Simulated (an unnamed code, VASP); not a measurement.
# ZrO2 (Cubic zirconia) in two plane-wave programs, part 2 of 2

Wanted: the spread between two codes on one cell, functional and k mesh. Of the first pair: The cell is taken from a series of runs on this material, whose earlier steps may have relaxed, scaled, displaced or heated it; both programs get it as it stands.

VASP 6.6.1 and the unnamed code.

So far: The structure; VASP: relaxation of cell and atoms, PBE, pair 1; the unnamed code: relaxation of cell and atoms, PBE, pair 1; Comparison.

## 5. The unnamed code: relaxation of cell and atoms, PBE, pair 2

Level of this step: the unnamed code beside VASP: Kohn-Sham DFT, plane waves, PBE (unnamed code).

The relaxed volume is the usual yardstick between codes: in a stiff, nearly cubic crystal its relative difference is about their pressure difference at one cell divided by the bulk modulus. Its start cell is another than that of the pair before, and may be another structure of the material.

The two relaxations start from unlike cells of this crystal, so only their ends are compared.

The input, input.yaml:

```yaml
crystal:
  lattice:
    - [-2.535, 0.0, 2.535]
    - [0.0, 2.535, 2.535]
    - [-2.535, 2.535, 0.0]
  atoms:
    - { symbol: Zr, position: [0.0, 0.0, 0.0] }
    - { symbol: O, position: [0.75, 0.75, 0.75] }
    - { symbol: O, position: [0.25, 0.25, 0.25] }
kpoints:
  mp_grid: { grid: [6, 6, 6] }
hamiltonian:
  xc: pbe
scf:
  occupations: { method: gaussian, width: 0.02 }
output:
  forces: true
  stress: true
  eigenvalues: true
  write_density: true
  write_potential: true
  elf: true
  volumetric_format: npy
relax:
  adjacent_minimum: "off"
  f_tol: 0.005
  max_steps: 80
  cell: { stress_tol: 0.05 }
```

Run with:

```bash
dft run input.yaml --threads 2 --pin off --max-ram 5120MiB --backend cpu --events-out ev --progress --plain --runs-dir out
```

Numbers of over 12 decimals in the logs are rounded to 6 here.

The program printed:

```text
[...]
Crystal: 3 atoms, lattice volume = 32.581 Å³
Basis set: ecut = 420 eV, 609 PW (Γ), exchange–correlation on 48×48×48 points (8 copies of the dense FFT grid, shifted against one another)
Bands: 16, of which v1, the nominal top of the filled ones, is band 12 counted from 1 (11 counted from 0)
Symmetry: 48 space group operations
[...]
k-points: 16 of 216
[...]
k-point 15: bands = [... 8 lower, 9.1608, 9.9743, 10.5124, 11.7621, 16.0644, 16.5154, 17.7927, 18.4536]
--- Relaxed structure (4 steps of the walk, 4 accepted, 2 SCFs on fresh bases) ---
[...]
cell:  # Å, volume = 33.4721 Å³
    - [-2.557904, 0, 2.557904]
    - [0, 2.557904, 2.557904]
    - [-2.557904, 2.557904, 0]
  atoms:
    - { symbol: Zr, position: [0, 0, 0] }
    - { symbol: O, position: [0.750000, 0.750000, 0.750000] }
    - { symbol: O, position: [0.250000, 0.250000, 0.250000] }
[key lines of the parts left out:]
SCF converged after 7 iterations
Free energy (F): -5323.820177 eV
Fermi energy:    13.565612 eV
P = ⅓ Tr σ = 0.0056 GPa (0.056 kbar)
```

The job ended after 2.1 s (2 threads of Intel Xeon Platinum 8375C at 2.90GHz (Ice Lake), shared host; peak memory 0.51 GiB).

## 6. VASP: relaxation of cell and atoms, PBE, pair 2

Its own start cell and the same functional, mesh and smearing now go to VASP, with its own data sets.

The input, INCAR:

```
SYSTEM = ZrO2
PREC = Accurate
ENCUT = 600
EDIFF = 1E-07
NELM = 120
ISMEAR = 0
SIGMA = 0.02
LREAL = .FALSE.
ALGO = Normal
GGA = PE
NBANDS = 18
LASPH = .TRUE.
LORBIT = 11
LWAVE = .FALSE.
LCHARG = .FALSE.
ISIF = 3
IBRION = 2
NSW = 80
EDIFFG = -0.005
GGA_COMPAT = .FALSE.
NELMIN = 4
EFERMI = MIDGAP
KPAR = 2
```

The input, POSCAR:

```
ZrO2
1.0
   -2.5585401549      0.0000000000      2.5585401549
    0.0000000000      2.5585401549      2.5585401549
   -2.5585401549      2.5585401549      0.0000000000
Zr O
1 2
Direct
    0.0000000000      0.0000000000      0.0000000000
    0.7500000000      0.7500000000      0.7500000000
    0.2500000000      0.2500000000      0.2500000000
```

The input, KPOINTS:

```
Automatic mesh
0
Gamma
6 6 6
0 0 0
```

Potentials, in the order of the species: Zr_sv and O (PBE family, release 64).

Run with:

```bash
mpirun -np 2 vasp_std
```

The program printed:

```text
[... set-up lines as in an earlier step ...]
 entering main loop
       N       E                     dE             d eps       ncg     rms          rms(c)
DAV:   1     0.197250538962E+03    0.19725E+03   -0.15672E+04   576   0.153E+03
DAV:   2    -0.258103878430E+02   -0.22306E+03   -0.21910E+03   738   0.370E+02
DAV:   3    -0.346769034583E+02   -0.88665E+01   -0.88307E+01   732   0.716E+01
DAV:   4    -0.349455575103E+02   -0.26865E+00   -0.26848E+00   820   0.104E+01
[...]
DAV:  13    -0.285733757317E+02   -0.17879E-05   -0.15481E-05   736   0.331E-02    0.153E-02
DAV:  14    -0.285733752271E+02    0.50457E-06   -0.44527E-06   620   0.168E-02    0.287E-03
DAV:  15    -0.285733752180E+02    0.90654E-08   -0.16990E-07   528   0.344E-03
   1 F= -.28573375E+02 E0= -.28573375E+02  d E =-.285734E+02
[...]
N       E                     dE             d eps       ncg     rms          rms(c)
DAV:   1    -0.285735038795E+02   -0.12865E-03   -0.42761E-03   632   0.624E-01    0.127E-01
[...]
DAV:   6    -0.285733714987E+02   -0.19352E-05   -0.11235E-06   874   0.559E-03    0.637E-04
DAV:   7    -0.285733714852E+02    0.13535E-07   -0.12711E-08   300   0.892E-04
   2 F= -.28573371E+02 E0= -.28573371E+02  d E =0.373283E-05
 trial-energy change:    0.000004  1 .order    0.000004   -0.000019    0.000026
 step:   0.4195(harm=  0.4195)  dis= 0.00000  next Energy=   -28.573379 (dE=-0.399E-05)
[...]
N       E                     dE             d eps       ncg     rms          rms(c)
DAV:   1    -0.285734243798E+02   -0.52881E-04   -0.14428E-03   628   0.363E-01    0.736E-02
DAV:   2    -0.285733878438E+02    0.36536E-04   -0.12552E-04   664   0.912E-02    0.282E-02
DAV:   3    -0.285733804140E+02    0.74298E-05   -0.27299E-05   782   0.423E-02    0.624E-03
DAV:   4    -0.285733799881E+02    0.42587E-06   -0.35265E-06   868   0.129E-02    0.584E-03
DAV:   5    -0.285733797862E+02    0.20197E-06   -0.30099E-07   658   0.310E-03    0.288E-03
DAV:   6    -0.285733792474E+02    0.53872E-06   -0.48179E-07   824   0.357E-03    0.485E-04
DAV:   7    -0.285733792687E+02   -0.21253E-07   -0.62976E-09   298   0.622E-04
   3 F= -.28573379E+02 E0= -.28573379E+02  d E =-.405066E-05
[...]
reached required accuracy - stopping structural energy minimisation
```

From OUTCAR (step 6):

```text
  Total        0.0005432      0.0005432      0.0005432      0.0000000      0.0000000      0.0000000
  in kB        0.0259931      0.0259931      0.0259931      0.0000000      0.0000000      0.0000000
  external PRESSURE =       0.0259931 kB  Pullay stress =       0.0000000 kB

 POSITION                                       TOTAL-FORCE (eV/Angst)
 -----------------------------------------------------------------------------------
     -0.00000      0.00000      0.00000        -0.000000      0.000000      0.000000
     -3.83730      3.83730      3.83730         0.000000     -0.000000     -0.000000
     -1.27910      1.27910      1.27910         0.000000      0.000000     -0.000000
 -----------------------------------------------------------------------------------
    total drift:                                0.000000      0.000000      0.000000

  FREE ENERGIE OF THE ION-ELECTRON SYSTEM (eV)
  ---------------------------------------------------
  free  energy   TOTEN  =       -28.5733792687 eV

  energy  without entropy=      -28.5733792687  energy(sigma->0) =      -28.57337927

[... 1 part as in an earlier step ...]

[... 3 further parts left out ...]
[key lines of the parts left out:]
E-fermi :   8.7025
```

## 7. Differences

Both answers:

```
                                         quantity  unnamed  VASP  difference
                                      volume (Å³)   33.47  33.48     -0.03 %
edge a after relaxation, in the typed setting (Å)   3.617  3.618     -0.01 %
```

## 8. VASP: zone-centre phonons, PBE

Second derivatives magnify differences that forces hide, and they need a tight electronic threshold.

The input, INCAR:

```
SYSTEM = ZrO2
PREC = Accurate
ENCUT = 600
EDIFF = 1E-08
NELM = 120
ISMEAR = 0
SIGMA = 0.01
LREAL = .FALSE.
ALGO = Normal
GGA = PE
NBANDS = 18
LASPH = .TRUE.
LORBIT = 11
LWAVE = .FALSE.
LCHARG = .FALSE.
ISIF = 2
IBRION = 8
LEPSILON = .TRUE.
GGA_COMPAT = .FALSE.
EFERMI = MIDGAP
KPAR = 2
```

The input, POSCAR:

```
ZrO2
1.0
   -2.5579041973      0.0000000000      2.5579041973
    0.0000000000      2.5579041973      2.5579041973
   -2.5579041973      2.5579041973      0.0000000000
Zr O
1 2
Direct
    0.0000000000      0.0000000000      0.0000000000
    0.7500000000      0.7500000000      0.7500000000
    0.2500000000      0.2500000000      0.2500000000
```

The input, KPOINTS:

```
Automatic mesh
0
Gamma
8 8 8
0 0 0
```

Run with:

```bash
mpirun -np 2 vasp_std
```

The program printed:

```text
[... set-up lines as in an earlier step ...]
 entering main loop
       N       E                     dE             d eps       ncg     rms          rms(c)
DAV:   1     0.196841070884E+03    0.19684E+03   -0.15595E+04  1044   0.153E+03
DAV:   2    -0.254022685363E+02   -0.22224E+03   -0.21673E+03  1324   0.376E+02
DAV:   3    -0.346839328939E+02   -0.92817E+01   -0.92412E+01  1398   0.730E+01
DAV:   4    -0.349476213905E+02   -0.26369E+00   -0.26351E+00  1480   0.954E+00
[...]
DAV:  16    -0.285733218216E+02    0.15820E-07   -0.81687E-09   844   0.743E-04    0.431E-04
DAV:  17    -0.285733218322E+02   -0.10636E-07   -0.19234E-09   548   0.414E-04    0.704E-05
DAV:  18    -0.285733218310E+02    0.12078E-08   -0.37991E-10   528   0.160E-04
   1 F= -.28573322E+02 E0= -.28573322E+02  d E =0.000000E+00
 Linear response reoptimize wavefunctions to high precision
DAV:   1    -0.285733218340E+02   -0.30086E-08   -0.14071E-10   578   0.860E-05
DAV:   2    -0.285733218340E+02    0.59117E-11   -0.54949E-11   528   0.378E-05
 Linear response G [H, r] |phi>, progress :
  Direction:   1
[...]
RMM:  33    -0.688897142823E+00   -0.24579E-07   -0.11073E-07  3718   0.133E-05    0.460E-06
 first order change of Fermi-energy   0.19750E-03
 force on displaced ion       1 direction 1 :  -4.271   0.000   0.000
 Born effective charge ion    1 direction 1 :   5.749   0.000   0.000
 Linear response progress:
  Degree of freedom:   2/  2
       N       E                     dE             d eps       ncg     rms          rms(c)
RMM:   1    -0.377491510152E+00   -0.37749E+00    0.19476E-01  7622   0.354E+00
RMM:   2    -0.365071750419E+00    0.12420E-01   -0.11155E-02  6231   0.686E-01    0.191E-01
RMM:   3    -0.366731306052E+00   -0.16596E-02   -0.20533E-03  6751   0.245E-01    0.103E-01
RMM:   4    -0.368838183812E+00   -0.21069E-02   -0.84215E-04  6607   0.177E-01    0.235E-02
[...]
RMM:  14    -0.369042398423E+00    0.49373E-09   -0.18487E-07  8877   0.104E-04    0.349E-06
RMM:  15    -0.369042434195E+00   -0.35772E-07   -0.63008E-08  8598   0.574E-05    0.198E-06
RMM:  16    -0.369042428598E+00    0.55970E-08   -0.65823E-08  8428   0.326E-05    0.109E-06
 first order change of Fermi-energy  -0.31728E-04
 force on displaced ion       2 direction 1 :  -9.964   0.000   0.000
 Born effective charge ion    2 direction 1 :  -2.875   0.000   0.000
 Born effective charges drift removed
 Linear response finished
```

OUTCAR, selected parts (step 8):

```text
  Total        0.0171895      0.0171895      0.0171895      0.0000000     -0.0000000     -0.0000000
  in kB        0.8227956      0.8227956      0.8227956      0.0000000     -0.0000000     -0.0000000
  external PRESSURE =       0.8227956 kB  Pullay stress =       0.0000000 kB

 POSITION                                       TOTAL-FORCE (eV/Angst)
 -----------------------------------------------------------------------------------
      0.00000      0.00000      0.00000         0.000000      0.000000     -0.000000
     -3.83686      3.83686      3.83686         0.000000     -0.000000     -0.000000
     -1.27895      1.27895      1.27895        -0.000000      0.000000      0.000000
 -----------------------------------------------------------------------------------
    total drift:                                0.000000      0.000000      0.000000

 MACROSCOPIC STATIC DIELECTRIC TENSOR (including local field effects in DFT)
 ------------------------------------------------------
           5.814816     0.000000     0.000000
           0.000000     5.814816     0.000000
          -0.000000    -0.000000     5.814816
 ------------------------------------------------------

 MACROSCOPIC STATIC DIELECTRIC TENSOR IONIC CONTRIBUTION
 ------------------------------------------------------
          41.866452    -0.000000    -0.000000
          -0.000000    41.866452     0.000000
          -0.000000     0.000000    41.866452
 ------------------------------------------------------

[... 1 part as in an earlier step ...]

[... 1 further part left out ...]
```

## 9. The unnamed code: zone-centre phonons, PBE

The same cell, functional and mesh now go to the unnamed code, which takes its cutoff from its data sets.

The cell is taken from a series of runs on this material, whose earlier steps may have relaxed, scaled, displaced or heated it; both programs get it as it stands.

The input, input.yaml:

```yaml
crystal:
  lattice:
    - [-2.5579041973, 0.0, 2.5579041973]
    - [0.0, 2.5579041973, 2.5579041973]
    - [-2.5579041973, 2.5579041973, 0.0]
  atoms:
    - { symbol: Zr, position: [0.0, 0.0, 0.0] }
    - { symbol: O, position: [0.75, 0.75, 0.75] }
    - { symbol: O, position: [0.25, 0.25, 0.25] }
kpoints:
  mp_grid: { grid: [8, 8, 8] }
hamiltonian:
  xc: pbe
scf:
  occupations: { method: fixed }
output:
  eigenvalues: true
phonons:
  method: dfpt
  dielectric: true
  rigid_motions: translations
```

Run with:

```bash
dft run input.yaml --threads 2 --pin off --max-ram 5120MiB --backend cpu --events-out ev --progress --plain --runs-dir out
```

The program printed:

```text
[...]
Crystal: 3 atoms, lattice volume = 33.472 Å³
Basis set: ecut = 420 eV, 645 PW (Γ), exchange–correlation on 50×50×50 points (8 copies of the dense FFT grid, shifted against one another)
Bands: 16, of which v1, the nominal top of the filled ones, is band 12 counted from 1 (11 counted from 0)
Symmetry: 48 space group operations
k-points: 95 of 512 (irreducible under 4 space group operations, time reversal used)
[...]
optical modes at Γ + LO–TO along q̂ = [1.0000, 0.0000, 0.0000]:
      ω (cm⁻¹)  modes    IR ((D/Å)²/amu)
[...]
optical modes at Γ + LO–TO along q̂ = [0.0000, 1.0000, 0.0000]:
      ω (cm⁻¹)  modes    IR ((D/Å)²/amu)
[...]
633.04      1            32.1664
  optical modes at Γ + LO–TO along q̂ = [0.0000, 0.0000, 1.0000]:
      ω (cm⁻¹)  modes    IR ((D/Å)²/amu)
        219.60      2            64.3329
        548.74      3             0.0000
        633.04      1            32.1664
[key lines of the parts left out:]
SCF converged after 7 iterations
Free energy (F): -5323.820366 eV
Fermi energy:    11.906988 eV
```

It took 9.7 s on 2 threads of Intel Xeon Platinum 8375C at 2.90GHz (Ice Lake), shared host; peak memory 0.72 GiB.

## 10. Comparison

Compared:

```csv
quantity,unnamed code,VASP,difference
ε∞ xx,5.81,5.81,-0.01 %
ε∞ yy,5.81,5.81,-0.01 %
ε∞ zz,5.81,5.81,-0.01 %
Born charge of Zr1 (mean of the diagonal) (e),5.75,5.75,0.00
Born charge of O2 (mean of the diagonal) (e),-2.87,-2.87,0.00
optical mode 1 to 3 (cm⁻¹),219.6,221.3,-0.77 %
optical mode 4 to 6 (cm⁻¹),548.7,550.0,-0.22 %
```

Modes are paired by rising frequency, not by their patterns, so a pair may set unlike modes beside each other; they are those without the splitting of longitudinal modes.

## 11. Outcome

```json
{
 "difference in volume (relaxation of cell and atoms, PBE, pair 1)": "-0.032 %",
 "difference in volume (relaxation of cell and atoms, PBE, pair 2)": "-0.034 %",
 "r.m.s. difference of the optical zone-centre modes, each program's sorted by frequency (zone-centre phonons, PBE)": "1.5 cm⁻¹",
 "difference in optical mode 1 to 3 (zone-centre phonons, PBE)": "-0.8 %"
}
```

In words: The difference in volume is -0.034 % (relaxation of cell and atoms, PBE, pair 2), within the 1.2 % picked in this series as the mark of a large difference, as far as the stopping tolerances let one tell. Among the rows given in per cent, the largest difference of the zone-centre phonons, PBE pair is in optical mode 1 to 3, -0.8 %. How closely two codes agree says nothing of how well the functional describes the real material.

[Lines on the potential files, build, host, timing and source positions are cut from VASP's logs without a mark.]

[Logs are printed without paths, hosts, clocks, repeated set-up lines and the standing remarks that a program may print on its own settings, such as how far it seeks lower states.]

[Hosts, paths, dates, database ids (printed as entryN), source tags and the programs' standing remarks are cut or masked in the printed files.]

[VASP runs that did not converge can be left out without a line of their own.]
